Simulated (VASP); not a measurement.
A run of VASP 6.6.1:

INCAR

```
PREC = Accurate
ENCUT = 520
EDIFF = 1E-6
ISMEAR = -5
SIGMA = 0.1
LREAL = F
LASPH = T
NELM = 100
ALGO = Normal
ISIF = 2
LWAVE = F
LCHARG = F
GGA = PE
NBANDS = 18
```

KPOINTS

```
Automatic mesh
0
Gamma
  10 10 10
```

File POSCAR:

```
BaHg
1.0
    4.1787600400      0.0000000000      0.0000000000
    0.0000000000      4.1787600400      0.0000000000
    0.0000000000      0.0000000000      4.1787600400
Ba Hg
1 1
Direct
    0.0000000000      0.0000000000      0.0000000000
    0.5000000000      0.5000000000      0.5000000000
```

Potentials or basis: VASP PAW PBE potentials, release 64 (Ba_sv, Hg).

The run is started by

```bash
$ cat potpaw_PBE.64/Ba_sv/POTCAR potpaw_PBE.64/Hg/POTCAR > POTCAR
$ mpirun -np 1 vasp_std > vasp.out
```

Hardware: 1 thread of AMD EPYC 9R45 96-Core Processor (Zen 5) (shared host).

**Question.** Estimate the wall time of this run.

**Answer.** Wall time 28 s on 1 thread of AMD EPYC 9R45 96-Core Processor (Zen 5), on a shared host, peak memory 0.2 GiB. Counts: scf iterations 13, k points 56.
